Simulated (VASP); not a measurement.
# LaSi3Rh: the relaxed cell at several levels

How close do the usual functionals, with and without dispersion, come to the cell of LaSi3Rh? The levels: LDA, PBEsol, r2SCAN, r2SCAN + rVV10, vdW-DF-cx and PBEsol + D3(BJ). Left out of this account: 1 further run (vcrelax: it ended just at its time limit, and its output was not read). The start is a computed cell from the Materials Project.

Main program and level: VASP 6.6.1; LDA; plane waves and PAW (La, Si, Rh_pv), in the first sound run; inputs show where later runs differ.

**What experiment says.**

“Specific heat and muSR study on the noncentrosymmetric superconductor LaRhSi3” (2011, arxiv:1108.0193) reports for LaRhSi3, BaNiSn3-type tetragonal, by powder X-ray diffraction (arc-melted polycrystal annealed at 900 C, powdered, 300 K): lattice constant a (a from X-ray Rietveld refinement) 4.2694 ± 0.0003 Å [room-temperature value]; lattice constant c (c from X-ray Rietveld refinement) 9.8357 ± 0.001 Å [room-temperature value].

This is a report of a sequence of runs, with most program output left out.

## (1) The starting structure

Before any relaxation, the start is as follows. The structure is tetragonal, space group I4mm (No. 107). Conventional cell: a = 4.270 Å, b = 4.270 Å, c = 9.869 Å, α = 90.00°, β = 90.00°, γ = 90.00°. La has 12 Si at 3.14 to 3.36 Å and 5 Rh at 3.38 to 3.40 Å nearest. Si has 1 Rh at 2.39 Å and 4 Si at 2.60 Å and 4 La at 3.14 Å nearest. Nearest to Si lie 2 Rh at 2.38 Å and 6 Si at 2.60 to 3.02 Å and 4 La at 3.17 to 3.36 Å. Rh has 5 Si at 2.38 to 2.39 Å and 5 La at 3.38 to 3.40 Å nearest. Farther neighbours are not listed.

Structure file:

```xyz
5
Lattice="-2.1349 2.1349 4.9346 2.1349 -2.1349 4.9346 2.1349 2.1349 -4.9346" Properties=species:S:1:pos:R:3 pbc="T T T"
La    0.0000    0.0000    9.8643
Si    0.0000    0.0000    4.0655
Si    2.1349    0.0000    2.5859
Si    0.0000    2.1349    2.5859
Rh    0.0000    0.0000    6.4597
```

## (2) Relaxation with LDA

The start need not lie at this functional's minimum. ISIF = 3 frees volume, shape and positions, and EDIFFG sets the threshold on forces and stress at which the search stops. LDA, the lowest rung, knows the local density alone.

INCAR

```
SYSTEM = LaSi3Rh
PREC = Accurate
ENCUT = 520
EDIFF = 1E-06
NELM = 100
ISMEAR = -1
SIGMA = 0.05
LREAL = .FALSE.
ALGO = Normal
GGA = CA
NBANDS = 25
LASPH = .TRUE.
LORBIT = 11
LWAVE = .FALSE.
LCHARG = .FALSE.
KPAR = 4
IBRION = 2
NSW = 60
ISIF = 3
EDIFFG = -0.01
```

POSCAR

```
LaSi3Rh
1.0
   -2.1348678900      2.1348678900      4.9346317700
    2.1348678900     -2.1348678900      4.9346317700
    2.1348678900      2.1348678900     -4.9346317700
La Si Rh
1 3 1
Direct
    0.9994988900      0.9994988900      0.0000000000
    0.4119316800      0.4119316800      0.0000000000
    0.2620189200      0.7620189200      0.5000000000
    0.7620189200      0.2620189200      0.5000000000
    0.6545305800      0.6545305800      0.0000000000
```

KPOINTS

```
Automatic mesh
0
Gamma
9 9 9
0 0 0
```

Potentials, in the order of the species: La, Si and Rh_pv (PBE family, release 64).

On the command line:

```bash
> mpirun -np 4 vasp_std
```

Wall time 5.1 min (4 MPI ranks of Intel Xeon Platinum 8259CL at 2.50GHz (Skylake/Cascade Lake), shared host); peak memory 1.7 GiB; 20 min of CPU time.

The PAW data sets were made with PBE, though LDA sets exist; this is a small mismatch. The run keeps the 8 symmetry operations of its start, so it cannot find a distortion of lower symmetry.

Step by step:

```tsv
step	energy less that of the first step (eV)	largest force (eV/Å)	pressure (GPa)	volume (Å³)
1	0.0000	0.1886	-4.48	89.96
2	0.0188	0.3011	6.05	83.56
3	-0.0443	0.1021	-0.07	86.97
4	-0.0443	0.1052	0.03	86.91
5	-0.0447	0.0217	0.05	86.89
6	-0.0447	0.0208	0.03	86.89
7	-0.0447	0.0090	-0.05	86.93
```

```tsv
conventional cell, symmetrised	before	after	change
a (Å)	4.270	4.224	-1.1 %
b (Å)	4.270	4.224	-1.1 %
c (Å)	9.869	9.746	-1.3 %
volume (Å³/atom)	17.99	17.39	-3.4 %
```

The relaxed structure:

```xyz
5
Lattice="-2.1118 2.1118 4.8728 2.1118 -2.1118 4.8728 2.1118 2.1118 -4.8728" Properties=species:S:1:pos:R:3 pbc="T T T"
La    0.0000    0.0000    9.7425
Si    0.0000    0.0000    4.0199
Si    2.1118    0.0000    2.5520
Si    0.0000    2.1118    2.5520
Rh    0.0000    0.0000    6.3746
```

Numbers from this step:

* electrons: 38
* bands: 25
* irreducible k-points: 75
* symmetry operations: 8
* free energy (TOTEN): -36.63 eV
* energy at zero smearing: -36.62 eV
* Fermi energy: 10.01 eV
* pressure: -0.05189 GPa
* metallic: yes
* SCF cycles over all ionic steps: 56

It ends with a largest force of 0.009 eV/Å and a pressure of -0.05 GPa. The conventional cell has a = 4.224 and c = 9.746 Å.

## (3) Relaxation with PBEsol

This step: PBEsol; plane waves and PAW (La, Si, Rh_pv) (VASP 6.6.1).

PBEsol restores the gradient expansion of exchange and is tuned for the cells of solids.

INCAR, as its differences from that of step 2:

```diff
@@ -9,3 +9,3 @@
 ALGO = Normal
-GGA = CA
+GGA = PS
 NBANDS = 25
```

POSCAR is that of step 2.

KPOINTS is that of step 2.

On the command line:

```bash
> mpirun -np 4 vasp_std
```

The job ended after 6.4 min (4 MPI ranks; peak memory 2 GiB).

The PAW data sets were made with PBE, which is usual practice but a small mismatch for other functionals.

Step by step:

```tsv
step	energy less that of the first step (eV)	largest force (eV/Å)	pressure (GPa)	volume (Å³)
1	0.0000	0.1047	-2.69	89.96
2	0.0044	0.1833	3.30	86.08
3	-0.0162	0.0870	-0.02	88.10
4	-0.0162	0.0885	0.06	88.07
5	-0.0165	0.0229	0.05	88.04
6	-0.0165	0.0237	0.05	88.03
7	-0.0165	0.0224	0.05	88.03
8	-0.0165	0.0079	-0.06	88.10
```

```tsv
conventional cell, symmetrised	before	after	change
a (Å)	4.270	4.241	-0.7 %
b (Å)	4.270	4.241	-0.7 %
c (Å)	9.869	9.798	-0.7 %
volume (Å³/atom)	17.99	17.62	-2.1 %
```

The relaxed structure:

```
La Si Rh
1.0
    -2.12025    2.12025    4.89918
     2.12025   -2.12025    4.89918
     2.12025    2.12025   -4.89918
La Si Rh
1 3 1
Direct
  0.99978 0.99978 0.00000
  0.41218 0.41218 0.00000
  0.26203 0.76203 0.50000
  0.76203 0.26203 0.50000
  0.65399 0.65399 0.00000
```

This step gave:

```
free energy (TOTEN)             : -35.30 eV
energy at zero smearing         : -35.29 eV
Fermi energy                    : 9.950 eV
pressure                        : -0.05633 GPa
SCF cycles over all ionic steps : 63
```

It ends at 17.62 Å³/atom, -2.1 % from the start, with -0.06 GPa left. The conventional cell has a = 4.241 and c = 9.798 Å.

## (4) Relaxation with r2SCAN

This step: r2SCAN; plane waves and PAW (La, Si, Rh_pv) (VASP 6.6.1).

r2SCAN adds the kinetic-energy density, costs more than a GGA and is run with LASPH.

INCAR, as its differences from that of step 3:

```diff
@@ -9,5 +9,5 @@
 ALGO = Normal
-GGA = PS
+METAGGA = R2SCAN
+LASPH = .TRUE.
 NBANDS = 25
-LASPH = .TRUE.
 LORBIT = 11
```

POSCAR is that of step 3.

KPOINTS is that of step 3.

On the command line:

```bash
> mpirun -np 4 vasp_std
```

Elapsed: 20 min, on 4 MPI ranks; peak memory 2 GiB.

Little changed from the start: no atom moved by 0.005 Å and no cell edge by 0.1 %.

It ends at 18.01 Å³/atom, +0.1 % from the start, with -0.01 GPa left. The conventional cell has a = 4.272 and c = 9.866 Å.

## (5) Relaxation with r2SCAN + rVV10

This step: r2SCAN with rVV10; plane waves and PAW (La, Si, Rh_pv) (VASP 6.6.1).

LUSE_VDW switches on a nonlocal correlation term for dispersion.

INCAR, as its differences from that of step 4:

```diff
@@ -10,2 +10,6 @@
 METAGGA = R2SCAN
+LUSE_VDW = .TRUE.
+IVDW_NL = 2
+BPARAM = 11.95
+CPARAM = 0.0093
 LASPH = .TRUE.
```

POSCAR is that of step 4.

KPOINTS is that of step 4.

On the command line:

```bash
> mpirun -np 4 vasp_std
```

Elapsed: 31 min, on 4 MPI ranks.

The run was stopped at its time limit, by a STOPCAR file.

By then 4 ionic steps had been finished.

More ranks or a longer limit would be the way on, or going on from the last geometry.

## (6) Relaxation with vdW-DF-cx

This step: vdW-DF-cx; plane waves and PAW (La, Si, Rh_pv) (VASP 6.6.1).

vdW-DF-cx takes its exchange from the same plasmon model as its correlation.

INCAR, as its differences from that of step 5:

```diff
@@ -9,7 +9,5 @@
 ALGO = Normal
-METAGGA = R2SCAN
+GGA = CX
+AGGAC = 0
 LUSE_VDW = .TRUE.
-IVDW_NL = 2
-BPARAM = 11.95
-CPARAM = 0.0093
 LASPH = .TRUE.
```

POSCAR is that of step 5.

KPOINTS is that of step 5.

On the command line:

```bash
> mpirun -np 4 vasp_std
```

Run time: 31 min. Hardware: 4 MPI ranks; peak memory 4.1 GiB.

The run was stopped at its time limit, by a STOPCAR file.

By then 8 ionic steps had been finished.

More ranks or a longer limit would be the way on, or going on from the last geometry.

## (7) Relaxation with PBEsol + D3(BJ)

This step: PBEsol with D3(BJ); plane waves and PAW (La, Si, Rh_pv) (VASP 6.6.1).

A dispersion term adds the long-range attraction that semilocal functionals lack. D3 with Becke-Johnson damping keeps a finite attraction at short range.

INCAR, as its differences from that of step 6:

```diff
@@ -9,7 +9,6 @@
 ALGO = Normal
-GGA = CX
-AGGAC = 0
-LUSE_VDW = .TRUE.
+GGA = PS
+IVDW = 12
+NBANDS = 25
 LASPH = .TRUE.
-NBANDS = 25
 LORBIT = 11
```

POSCAR is that of step 6.

KPOINTS is that of step 6.

On the command line:

```bash
> mpirun -np 4 vasp_std
```

Elapsed: 10 min, on 4 MPI ranks; peak memory 2 GiB.

Dispersion corrections of this kind ignore metallic screening and tend to overbind metals.

It ends at 17.02 Å³/atom, -5.4 % from the start, with 0.05 GPa left. The conventional cell has a = 4.188 and c = 9.704 Å. Against plain PBEsol, the dispersion term moves a by -1.2 % and c by -1.0 %.

## (8) The cells as a table

This step: relaxed cells at several levels; plane waves and PAW (VASP 6.6.1).

Derived from the runs above.

Lengths are those of the conventional cell; cost is the wall time of each run, as given at its step, times its ranks, without the set-up around it. Results by level, by row:

```tsv
level	volume (Å³/atom)	change from the start (%)	a (Å)	c (Å)	cost (core minutes)
LDA	17.39	-3.4	4.224	9.746	20.3
PBEsol	17.62	-2.1	4.241	9.798	25.6
r2SCAN	18.01	0.1	4.272	9.866	80.2
PBEsol + D3(BJ)	17.02	-5.4	4.188	9.704	41.6
```

## (9) Summary of results

| Item | Value |
| --- | --- |
| volume, LDA | 17.39 Å³/atom |
| volume, PBEsol | 17.62 Å³/atom |
| volume, r2SCAN | 18.01 Å³/atom |
| volume, PBEsol + D3(BJ) | 17.02 Å³/atom |

In words: For LaSi3Rh the levels give volumes between 17.02 Å³/atom (PBEsol + D3(BJ)) and 18.01 Å³/atom (r2SCAN), a spread of 5.8 %, while the cost of the finished runs spans a factor of 4.0. Within 1 % of experiment on every length: PBEsol and r2SCAN. The nearest, r2SCAN, took 3.1 times the core time of PBEsol and lowers the largest miss from 0.68 to 0.30 %. Thermal and zero-point expansion, often some tenths of a per cent in length, bear on this order: with the measured lengths lowered by an assumed 0.4 % the nearest becomes PBEsol. The costs hold the number of ionic steps as well as the price of the functional. Adding D3(BJ) to PBEsol changes the volume by -3.4 % (a by -1.2 % and c by -1.0 %). Pairwise corrections of the D and TS kind ignore the screening in a metal, so they may overbind here. Within 0.02 Å all end in space group I4mm; the runs can't lower the symmetry of the start. Not obtained: r2SCAN + rVV10, because the run hit its time limit. Not obtained: vdW-DF-cx, because the run hit its time limit. Each is a single relaxation on the plane waves of the start cell, so larger changes of volume carry a basis-set error that was not tested here.

Comparison with the measured values:

| quantity | measured | LDA | PBEsol | r2SCAN | PBEsol + D3(BJ) |
| --- | --- | --- | --- | --- | --- |
| lattice constant a (Å) | 4.2694 | 4.224 (-1.1 %) | 4.241 (-0.7 %) | 4.272 (+0.1 %) | 4.188 (-1.9 %) |
| lattice constant c (Å) | 9.8357 | 9.746 (-0.9 %) | 9.798 (-0.4 %) | 9.866 (+0.3 %) | 9.704 (-1.3 %) |

Measured values from arxiv:1108.0193 (2011).

**Verdict.** For the lattice constant a, of the levels listed nearest comes r2SCAN (+0.1 %, good agreement) and farthest PBEsol + D3(BJ) (-1.9 %, a clear miss). For the lattice constant c, of the levels listed nearest comes r2SCAN (+0.3 %, good agreement) and farthest PBEsol + D3(BJ) (-1.3 %, fair agreement). The grades are ours: good and fair within 0.7 and 1.5 % for the lattice constant a and 0.8 and 2 % for the lattice constant c. Zero-point motion and thermal expansion (measured at up to 300 K) are not in the computed lattice constants.

[Lines on the potential files, build, host, timing and source positions are cut from VASP's logs without a mark.]

[Logs are printed without paths, hosts, clocks, repeated set-up lines and the standing remarks that a program may print on its own settings, such as how far it seeks lower states.]

[Hosts, paths, dates, database ids (printed as entryN), source tags and the programs' standing remarks are cut or masked in the printed files.]

[A measured line is paired with the nearest computed mode of its activity, which favours agreement.]

[In band tables of VASP the shares of atoms and orbitals are scaled to a sum of 1 inside the atoms' spheres.]
